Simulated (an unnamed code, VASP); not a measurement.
## Cross-check of TlBr between VASP and the unnamed code

Wanted: the spread between two codes on one cell, functional and k mesh. The cell is taken from a series of VASP runs on this material, whose earlier steps may have relaxed, scaled or displaced it; both programs get it as it stands.

Method: plane waves, with VASP 6.6.1 beside it; zone-centre phonons at LDA, in the unnamed code.

### 1. The structure

The structure is cubic, space group Fm-3m (No. 225). Conventional cell: a = 6.684 Å, b = 6.684 Å, c = 6.684 Å, α = 90.00°, β = 90.00°, γ = 90.00°. Nearest to Tl lie 6 Br at 3.34 Å. Nearest to Br lie 6 Tl at 3.34 Å. Farther neighbours and most contacts between anions are not listed.

### 2. VASP: zone-centre phonons, LDA

Second derivatives magnify differences that forces hide, and they need a tight electronic threshold.

Lines of VASP's logs that name or quote its potential files are left out.

File INCAR:

```
SYSTEM = TlBr
PREC = Accurate
ENCUT = 400
EDIFF = 1E-08
NELM = 100
ISMEAR = 0
SIGMA = 0.02
LREAL = .FALSE.
ALGO = Normal
GGA = CA
NBANDS = 16
LORBIT = 11
LWAVE = .FALSE.
LCHARG = .FALSE.
KPAR = 4
IBRION = 8
LEPSILON = .TRUE.
```

File POSCAR:

```
TlBr
1.0
    0.0000000000      3.3420420000      3.3420420000
    3.3420420000      0.0000000000      3.3420420000
    3.3420420000      3.3420420000      0.0000000000
Tl Br
1 1
Direct
    0.0000000000      0.0000000000      0.0000000000
    0.5000000000      0.5000000000      0.5000000000
```

File KPOINTS:

```
Automatic mesh
0
Gamma
10 10 10
0 0 0
```

Potentials, in the order of the species: Tl_d and Br (LDA family, release 64).

Launch:

```
$ mpirun -np 4 vasp_std
```

Numbers of over 12 decimals in the logs are rounded to 6 here.

Output:

```text
[banner, memory and clock lines left out]
running    4 mpi-ranks, on    1 nodes
 distrk:  each k-point on    1 cores,    4 groups
 distr:  one band on    1 cores,    1 groups

 POSCAR found type information on POSCAR TlBr
 POSCAR found :  2 types and       2 ions
 LDA part: xc-table for (Slater(with rela. corr.)+CA(PZ))
 , standard interpolation
 POSCAR, INCAR and KPOINTS ok, starting setup
 FFT: planning ... GRIDC
 FFT: planning ... GRID_SOFT
 FFT: planning ... GRID
 WAVECAR not read
 entering main loop
       N       E                     dE             d eps       ncg     rms          rms(c)
DAV:   1     0.786473642060E+02    0.78647E+02   -0.83026E+03  1584   0.850E+02
DAV:   2    -0.348631462593E+01   -0.82134E+02   -0.80127E+02  1880   0.194E+02
DAV:   3    -0.665075821884E+01   -0.31644E+01   -0.31591E+01  1816   0.341E+01
DAV:   4    -0.667002999200E+01   -0.19272E-01   -0.19271E-01  2008   0.323E+00
DAV:   5    -0.667023840166E+01   -0.20841E-03   -0.20841E-03  1936   0.311E-01    0.275E+00
DAV:   6    -0.647059350325E+01    0.19964E+00   -0.40398E-01  1736   0.286E+00    0.163E+00
DAV:   7    -0.645288064898E+01    0.17713E-01   -0.93594E-02  1808   0.125E+00    0.812E-01
DAV:   8    -0.645194409595E+01    0.93655E-03   -0.11668E-02  1848   0.678E-01    0.154E-01
DAV:   9    -0.645163392224E+01    0.31017E-03   -0.15838E-03  1856   0.199E-01    0.607E-02
DAV:  10    -0.645168425740E+01   -0.50335E-04   -0.11509E-04  1832   0.582E-02    0.103E-02
DAV:  11    -0.645168620692E+01   -0.19495E-05   -0.25434E-06  2016   0.107E-02    0.837E-03
DAV:  12    -0.645168617143E+01    0.35493E-07   -0.12973E-06  1928   0.823E-03    0.319E-03
DAV:  13    -0.645168620607E+01   -0.34638E-07   -0.14169E-07  1888   0.221E-03    0.642E-04
DAV:  14    -0.645168620834E+01   -0.22744E-08   -0.13788E-08  1648   0.615E-04
   1 F= -.64516862E+01 E0= -.64516862E+01  d E =-.365231E-14
 Linear response reoptimize wavefunctions to high precision
DAV:   1    -0.645168620811E+01    0.23078E-09   -0.27407E-09  1616   0.273E-04
DAV:   2    -0.645168620814E+01   -0.24556E-10   -0.11881E-10  1024   0.574E-05
 Linear response G [H, r] |phi>, progress :
  Direction:   1
       N       E                     dE             d eps       ncg     rms
RMM:   1    -0.887906435785E+02   -0.88791E+02    0.19072E+01  2610   0.773E+01
RMM:   2    -0.820020587750E+02    0.67886E+01   -0.48392E+00  2492   0.116E+01
RMM:   3    -0.820535562282E+02   -0.51497E-01   -0.74427E-02  2604   0.144E+00
RMM:   4    -0.820544670834E+02   -0.91086E-03   -0.27161E-03  2763   0.205E-01
RMM:   5    -0.820544595037E+02    0.75797E-05   -0.12047E-04  2819   0.407E-02
RMM:   6    -0.820544604391E+02   -0.93542E-06   -0.23977E-05  2890   0.941E-03
RMM:   7    -0.820544604618E+02   -0.22691E-07   -0.19033E-05  2853   0.351E-03
RMM:   8    -0.820544603614E+02    0.10038E-06   -0.11924E-04  2377   0.213E-03
RMM:   9    -0.820544604293E+02   -0.67848E-07    0.44398E-05  2121   0.187E-03
RMM:  10    -0.820544602193E+02    0.21002E-06    0.32253E-05  1974   0.180E-03
RMM:  11    -0.820544598658E+02    0.35350E-06    0.70353E-06  1889   0.179E-03
RMM:  12    -0.820544603407E+02   -0.47491E-06    0.43290E-05  1821   0.179E-03
 Linear response G [H, r] |phi>, progress :
  Direction:   2
       N       E                     dE             d eps       ncg     rms
RMM:   1    -0.954801423373E+02   -0.95480E+02   -0.43914E+01  2607   0.769E+01
RMM:   2    -0.926774008473E+02    0.28027E+01   -0.41140E+00  2481   0.109E+01
RMM:   3    -0.927194538926E+02   -0.42053E-01   -0.72449E-02  2620   0.145E+00
RMM:   4    -0.927202720794E+02   -0.81819E-03   -0.24808E-03  2806   0.207E-01
RMM:   5    -0.927202710695E+02    0.10100E-05   -0.10399E-04  2875   0.396E-02
RMM:   6    -0.927202682552E+02    0.28142E-05    0.13146E-05  2938   0.963E-03
RMM:   7    -0.927202730704E+02   -0.48151E-05    0.20640E-06  2883   0.395E-03
RMM:   8    -0.927202723966E+02    0.67376E-06   -0.25806E-05  2383   0.273E-03
RMM:   9    -0.927202722422E+02    0.15442E-06   -0.22037E-05  2166   0.250E-03
RMM:  10    -0.927202717272E+02    0.51498E-06   -0.40154E-05  2007   0.245E-03
RMM:  11    -0.927202722131E+02   -0.48588E-06    0.18591E-05  1938   0.244E-03
RMM:  12    -0.927202721565E+02    0.56595E-07   -0.95707E-06  1856   0.244E-03
 Linear response G [H, r] |phi>, progress :
  Direction:   3
       N       E                     dE             d eps       ncg     rms
RMM:   1    -0.868225542203E+02   -0.86823E+02    0.34295E+01  2519   0.766E+01
RMM:   2    -0.821001118729E+02    0.47224E+01   -0.48298E+00  2469   0.114E+01
RMM:   3    -0.821429448014E+02   -0.42833E-01   -0.74666E-02  2624   0.144E+00
RMM:   4    -0.821436987267E+02   -0.75393E-03   -0.26144E-03  2762   0.200E-01
RMM:   5    -0.821436964521E+02    0.22746E-05   -0.11424E-04  2806   0.400E-02
RMM:   6    -0.821436954157E+02    0.10365E-05    0.85979E-07  2872   0.933E-03
RMM:   7    -0.821436969450E+02   -0.15293E-05    0.25634E-05  2729   0.365E-03
[...]
RMM:  11    -0.821436970128E+02   -0.92803E-07   -0.85135E-05  1817   0.204E-03
RMM:  12    -0.821436969025E+02    0.11034E-06   -0.64974E-05  1782   0.203E-03
 Linear response to external field (no local field effect), progress :
  Direction:   1
       N       E                     dE             d eps       ncg     rms          rms(c)
[...]
RMM:   8    -0.914737896711E+00   -0.33517E-04   -0.81738E-07  5409   0.386E-03    0.228E-03
RMM:   9    -0.914735306273E+00    0.25904E-05   -0.19153E-07  5541   0.242E-03    0.496E-04
RMM:  10    -0.914728800115E+00    0.65062E-05    0.12295E-08  5527   0.578E-04    0.126E-04
RMM:  11    -0.914728738595E+00    0.61520E-07    0.16111E-07  5124   0.218E-04    0.243E-05
RMM:  12    -0.914728570034E+00    0.16856E-06    0.26306E-07  3076   0.725E-05    0.778E-06
 change of polarisation eV/A/(eV/A) component  1 :     1.698     0.153     0.068
 dielectric tensor                  component  1 :     5.116     0.370     0.166
 Linear response to external field, progress :
  Direction:   2
       N       E                     dE             d eps       ncg     rms          rms(c)
RMM:   1    -0.946812819574E+00   -0.94681E+00   -0.41182E+00  6398   0.357E+00
RMM:   2    -0.982689289856E+00   -0.35876E-01   -0.18497E-02  5418   0.564E-01    0.187E+00
RMM:   3    -0.884110322027E+00    0.98579E-01   -0.10665E-01  4742   0.178E+00    0.891E-01
RMM:   4    -0.896272046352E+00   -0.12162E-01   -0.69763E-02  5334   0.136E+00    0.257E-01
RMM:   5    -0.911732117209E+00   -0.15460E-01   -0.23651E-03  5461   0.280E-01    0.396E-02
RMM:   6    -0.913498744864E+00   -0.17666E-02   -0.66481E-05  5527   0.455E-02    0.163E-02
RMM:   7    -0.914704902612E+00   -0.12062E-02   -0.11910E-05  5471   0.180E-02    0.636E-03
RMM:   8    -0.914738061213E+00   -0.33159E-04   -0.80717E-07  5418   0.387E-03    0.228E-03
RMM:   9    -0.914735668440E+00    0.23928E-05   -0.19417E-07  5549   0.242E-03    0.496E-04
RMM:  10    -0.914729102547E+00    0.65659E-05   -0.46155E-08  5523   0.583E-04    0.127E-04
RMM:  11    -0.914729096903E+00    0.56443E-08   -0.12703E-07  5132   0.221E-04    0.240E-05
RMM:  12    -0.914728932074E+00    0.16483E-06    0.63400E-08  3145   0.756E-05    0.794E-06
 change of polarisation eV/A/(eV/A) component  2 :     0.086     1.698    -0.018
 dielectric tensor                  component  2 :     0.209     5.116    -0.044
 Linear response to external field, progress :
  Direction:   3
       N       E                     dE             d eps       ncg     rms          rms(c)
RMM:   1    -0.946812752625E+00   -0.94681E+00   -0.41182E+00  6396   0.357E+00
RMM:   2    -0.982689905522E+00   -0.35877E-01   -0.18519E-02  5417   0.564E-01    0.187E+00
RMM:   3    -0.884110420938E+00    0.98579E-01   -0.10664E-01  4742   0.178E+00    0.891E-01
RMM:   4    -0.896272205639E+00   -0.12162E-01   -0.69774E-02  5335   0.136E+00    0.257E-01
RMM:   5    -0.911731904913E+00   -0.15460E-01   -0.23655E-03  5459   0.280E-01    0.396E-02
RMM:   6    -0.913498885425E+00   -0.17670E-02   -0.66502E-05  5531   0.455E-02    0.163E-02
RMM:   7    -0.914704803934E+00   -0.12059E-02   -0.11915E-05  5477   0.180E-02    0.636E-03
RMM:   8    -0.914738002681E+00   -0.33199E-04   -0.80362E-07  5420   0.386E-03    0.228E-03
RMM:   9    -0.914735668199E+00    0.23345E-05   -0.18353E-07  5535   0.242E-03    0.496E-04
RMM:  10    -0.914729105838E+00    0.65624E-05    0.40279E-09  5551   0.583E-04    0.127E-04
RMM:  11    -0.914729095625E+00    0.10213E-07    0.85321E-08  5107   0.221E-04    0.240E-05
RMM:  12    -0.914728932561E+00    0.16306E-06    0.93850E-08  3146   0.755E-05    0.791E-06
 change of polarisation eV/A/(eV/A) component  3 :    -0.013     0.052     1.698
 dielectric tensor                  component  3 :    -0.032     0.127     5.116
 Linear response DOF=           2
 Linear response progress:
  Degree of freedom:   1/  2
       N       E                     dE             d eps       ncg     rms          rms(c)
RMM:   1    -0.342261936035E+00   -0.34226E+00   -0.25104E-01  5347   0.352E+00
RMM:   2    -0.343252090573E+00   -0.99015E-03   -0.29759E-03  5024   0.409E-01    0.310E-02
RMM:   3    -0.343048831883E+00    0.20326E-03   -0.53249E-05  5783   0.529E-02    0.162E-02
RMM:   4    -0.342797497637E+00    0.25133E-03   -0.62460E-06  5777   0.151E-02    0.296E-03
RMM:   5    -0.342801886377E+00   -0.43887E-05   -0.12905E-07  6073   0.223E-03    0.160E-03
RMM:   6    -0.342811119927E+00   -0.92335E-05   -0.10645E-07  5720   0.195E-03    0.456E-04
RMM:   7    -0.342813339723E+00   -0.22198E-05   -0.92082E-09  6114   0.396E-04    0.186E-04
RMM:   8    -0.342814632189E+00   -0.12925E-05   -0.77608E-09  5787   0.272E-04    0.311E-05
RMM:   9    -0.342814479218E+00    0.15297E-06   -0.62652E-09  6322   0.929E-05    0.121E-05
RMM:  10    -0.342814410897E+00    0.68322E-07   -0.62384E-09  6209   0.672E-05    0.203E-06
RMM:  11    -0.342814396930E+00    0.13967E-07   -0.61407E-09  6110   0.582E-05    0.432E-07
RMM:  12    -0.342814394125E+00    0.28048E-08   -0.64742E-09  3973   0.563E-05    0.340E-07
 first order change of Fermi-energy  -0.66327E-05
 force on displaced ion       1 direction 1 :  -0.343   0.000   0.000
 Born effective charge ion    1 direction 1 :   1.902   0.000   0.000
 Linear response progress:
  Degree of freedom:   2/  2
       N       E                     dE             d eps       ncg     rms          rms(c)
RMM:   1    -0.143537827016E+00   -0.14354E+00    0.91309E-02  6615   0.154E+00
RMM:   2    -0.142569084712E+00    0.96874E-03   -0.21607E-03  5066   0.230E-01    0.447E-02
RMM:   3    -0.142826983053E+00   -0.25790E-03   -0.53668E-05  5303   0.347E-02    0.227E-02
RMM:   4    -0.143107553156E+00   -0.28057E-03   -0.21670E-05  5155   0.209E-02    0.562E-03
RMM:   5    -0.143135423994E+00   -0.27871E-04   -0.14405E-06  5516   0.606E-03    0.295E-03
RMM:   6    -0.143125232757E+00    0.10191E-04   -0.49141E-08  5555   0.941E-04    0.184E-03
RMM:   7    -0.143118895821E+00    0.63369E-05   -0.17223E-08  5523   0.586E-04    0.304E-04
RMM:   8    -0.143116330409E+00    0.25654E-05   -0.64790E-09  5474   0.174E-04    0.553E-05
RMM:   9    -0.143115710422E+00    0.61999E-06   -0.59826E-09  5539   0.815E-05    0.464E-05
RMM:  10    -0.143115876440E+00   -0.16602E-06   -0.54076E-09  5728   0.448E-05    0.692E-06
RMM:  11    -0.143115946700E+00   -0.70260E-07   -0.66173E-10  5031   0.355E-05    0.387E-06
RMM:  12    -0.143115969818E+00   -0.23117E-07   -0.10544E-09  4771   0.324E-05    0.186E-07
RMM:  13    -0.143115967592E+00    0.22252E-08   -0.10840E-08  2748   0.312E-05    0.887E-08
 first order change of Fermi-energy   0.14283E-02
 force on displaced ion       2 direction 1 :  -0.334   0.000   0.000
 Born effective charge ion    2 direction 1 :  -1.902   0.000   0.000
 Born effective charges drift removed
 Linear response finished
```

Parts of OUTCAR (step 2):

```text
ion  position               nearest neighbor table
   1  0.000  0.000  0.000-   2 3.34   2 3.34   2 3.34   2 3.34   2 3.34   2 3.34
   2  0.500  0.500  0.500-   1 3.34   1 3.34   1 3.34   1 3.34   1 3.34   1 3.34

  LATTYP: Found a face centered cubic cell.
 ALAT       =     6.6840840000

 Subroutine GETGRP returns: Found 48 space group operations
 (whereof 48 operations were pure point group operations)

The static configuration has the point symmetry O_h .

 Found     47 irreducible k-points:

   k-points           NKPTS =     47   k-points in BZ     NKDIM =     47   number of bands    NBANDS=     16

   dimension x,y,z NGX =    32 NGY =   32 NGZ =   32
   dimension x,y,z NGXF=    64 NGYF=   64 NGZF=   64

   ENCUT  =  400.0 eV  29.40 Ry    5.42 a.u.   7.71  7.71  7.71*2*pi/ulx,y,z

   NELECT =      20.0000    total number of electrons

 k-points in reciprocal lattice and weights: Automatic mesh
   0.00000000  0.00000000  0.00000000       0.001
   0.10000000  0.00000000  0.00000000       0.008
   0.20000000  0.00000000  0.00000000       0.008
   0.30000000  0.00000000  0.00000000       0.008
   0.40000000  0.00000000  0.00000000       0.008
   0.50000000  0.00000000  0.00000000       0.004
   0.10000000  0.10000000  0.00000000       0.006
   0.20000000  0.10000000  0.00000000       0.024
   0.30000000  0.10000000  0.00000000       0.024
[...]
-0.30000000  0.40000000  0.20000000       0.024
  -0.30000000  0.50000000  0.20000000       0.012

 average (electrostatic) potential at core
       1 -87.0997       2 -69.3832

  Total       -1.1050603     -1.1050603     -1.1050603     -0.0000000      0.0000000     -0.0000000
  in kB      -23.7154216    -23.7154216    -23.7154216     -0.0000000      0.0000000     -0.0000000
  external PRESSURE =     -23.7154216 kB  Pullay stress =       0.0000000 kB

  energy-cutoff  :      400.00
  volume of cell :       74.66
      direct lattice vectors                 reciprocal lattice vectors
     0.000000000  3.342042000  3.342042000    -0.149609131  0.149609131  0.149609131
     3.342042000  0.000000000  3.342042000     0.149609131 -0.149609131  0.149609131
     3.342042000  3.342042000  0.000000000     0.149609131  0.149609131 -0.149609131

 POSITION                                       TOTAL-FORCE (eV/Angst)
 -----------------------------------------------------------------------------------
      0.00000      0.00000      0.00000         0.000000     -0.000000     -0.000000
      3.34204      3.34204      3.34204        -0.000000      0.000000      0.000000
 -----------------------------------------------------------------------------------
    total drift:                                0.000000     -0.000000     -0.000000

 MACROSCOPIC STATIC DIELECTRIC TENSOR (including local field effects in DFT)
 ------------------------------------------------------
           5.116420     0.000000    -0.000000
           0.000000     5.116420    -0.000000
          -0.000000     0.000000     5.116420
 ------------------------------------------------------

 PIEZOELECTRIC TENSOR (including local field effects)  for field in x, y, z        (C/m^2)
          XX          YY          ZZ          XY          YZ          ZX
  --------------------------------------------------------------------------------
  x     0.00000     0.00000     0.00000     0.00000     0.00000     0.00000
  y     0.00000     0.00000     0.00000     0.00000     0.00000     0.00000
  z     0.00000     0.00000     0.00000     0.00000     0.00000     0.00000

 BORN EFFECTIVE CHARGES (including local field effects) (in |e|, cummulative output)
 ---------------------------------------------------------------------------------
 ion    1
    1     1.90194     0.00000     0.00000
    2     0.00000     1.90194     0.00000
    3     0.00000     0.00000     1.90194
 ion    2
    1    -1.90194     0.00000     0.00000
    2     0.00000    -1.90194     0.00000
    3     0.00000     0.00000    -1.90194

 Eigenvectors and eigenvalues of the dynamical matrix
 ----------------------------------------------------

   1 f  =    1.196715 THz     7.519183 2PiTHz   39.918121 cm-1     4.949214 meV
             X         Y         Z           dx          dy          dz
      0.000000  0.000000  0.000000     0.000000    0.000000   -0.535104
      3.342042  3.342042  3.342042     0.000000    0.000000    0.844786

   2 f  =    1.196715 THz     7.519183 2PiTHz   39.918121 cm-1     4.949214 meV
             X         Y         Z           dx          dy          dz
      0.000000  0.000000  0.000000    -0.000000   -0.535104   -0.000000
      3.342042  3.342042  3.342042     0.000000    0.844786   -0.000000

   3 f  =    1.196715 THz     7.519183 2PiTHz   39.918121 cm-1     4.949214 meV
             X         Y         Z           dx          dy          dz
      0.000000  0.000000  0.000000     0.535104   -0.000000    0.000000
      3.342042  3.342042  3.342042    -0.844786    0.000000   -0.000000

   4 f/i=    0.006989 THz     0.043913 2PiTHz    0.233126 cm-1     0.028904 meV
             X         Y         Z           dx          dy          dz
      0.000000  0.000000  0.000000     0.828467   -0.163660    0.022845
      3.342042  3.342042  3.342042     0.524767   -0.103665    0.014471

   5 f/i=    0.006989 THz     0.043913 2PiTHz    0.233126 cm-1     0.028904 meV
             X         Y         Z           dx          dy          dz
      0.000000  0.000000  0.000000     0.013936    0.185571    0.824035
      3.342042  3.342042  3.342042     0.008827    0.117544    0.521960

   6 f/i=    0.006989 THz     0.043913 2PiTHz    0.233126 cm-1     0.028904 meV
             X         Y         Z           dx          dy          dz
      0.000000  0.000000  0.000000     0.164658    0.807739   -0.184686
      3.342042  3.342042  3.342042     0.104298    0.511638   -0.116984

 MACROSCOPIC STATIC DIELECTRIC TENSOR IONIC CONTRIBUTION
 ------------------------------------------------------
          25.898488    -0.000000    -0.000000
          -0.000000    25.898488     0.000000
          -0.000000     0.000000    25.898488
 ------------------------------------------------------

 ELASTIC MODULI CONTR FROM IONIC RELAXATION (kBar)
 Direction    XX          YY          ZZ          XY          YZ          ZX
 --------------------------------------------------------------------------------
 XX           0.0000      0.0000      0.0000      0.0000      0.0000      0.0000
 YY           0.0000      0.0000      0.0000      0.0000      0.0000      0.0000
 ZZ           0.0000      0.0000      0.0000      0.0000      0.0000      0.0000
 XY           0.0000      0.0000      0.0000      0.0000      0.0000      0.0000
 YZ           0.0000      0.0000      0.0000      0.0000      0.0000      0.0000
 ZX           0.0000      0.0000      0.0000      0.0000      0.0000      0.0000
 --------------------------------------------------------------------------------

 PIEZOELECTRIC TENSOR IONIC CONTR  for field in x, y, z        (C/m^2)
          XX          YY          ZZ          XY          YZ          ZX
  --------------------------------------------------------------------------------
  x     0.00000     0.00000     0.00000     0.00000     0.00000     0.00000
  y     0.00000     0.00000     0.00000     0.00000     0.00000     0.00000
  z     0.00000     0.00000     0.00000     0.00000     0.00000     0.00000
```

(Continued in part 2 of 2.)

[Lines on the potential files, build, host, timing and source positions are cut from VASP's logs without a mark.]

[Logs are printed without paths, hosts, clocks, repeated set-up lines and the standing remarks that a program may print on its own settings, such as how far it seeks lower states.]

[Hosts, paths, dates, database ids (printed as entryN), source tags and the programs' standing remarks are cut or masked in the printed files.]
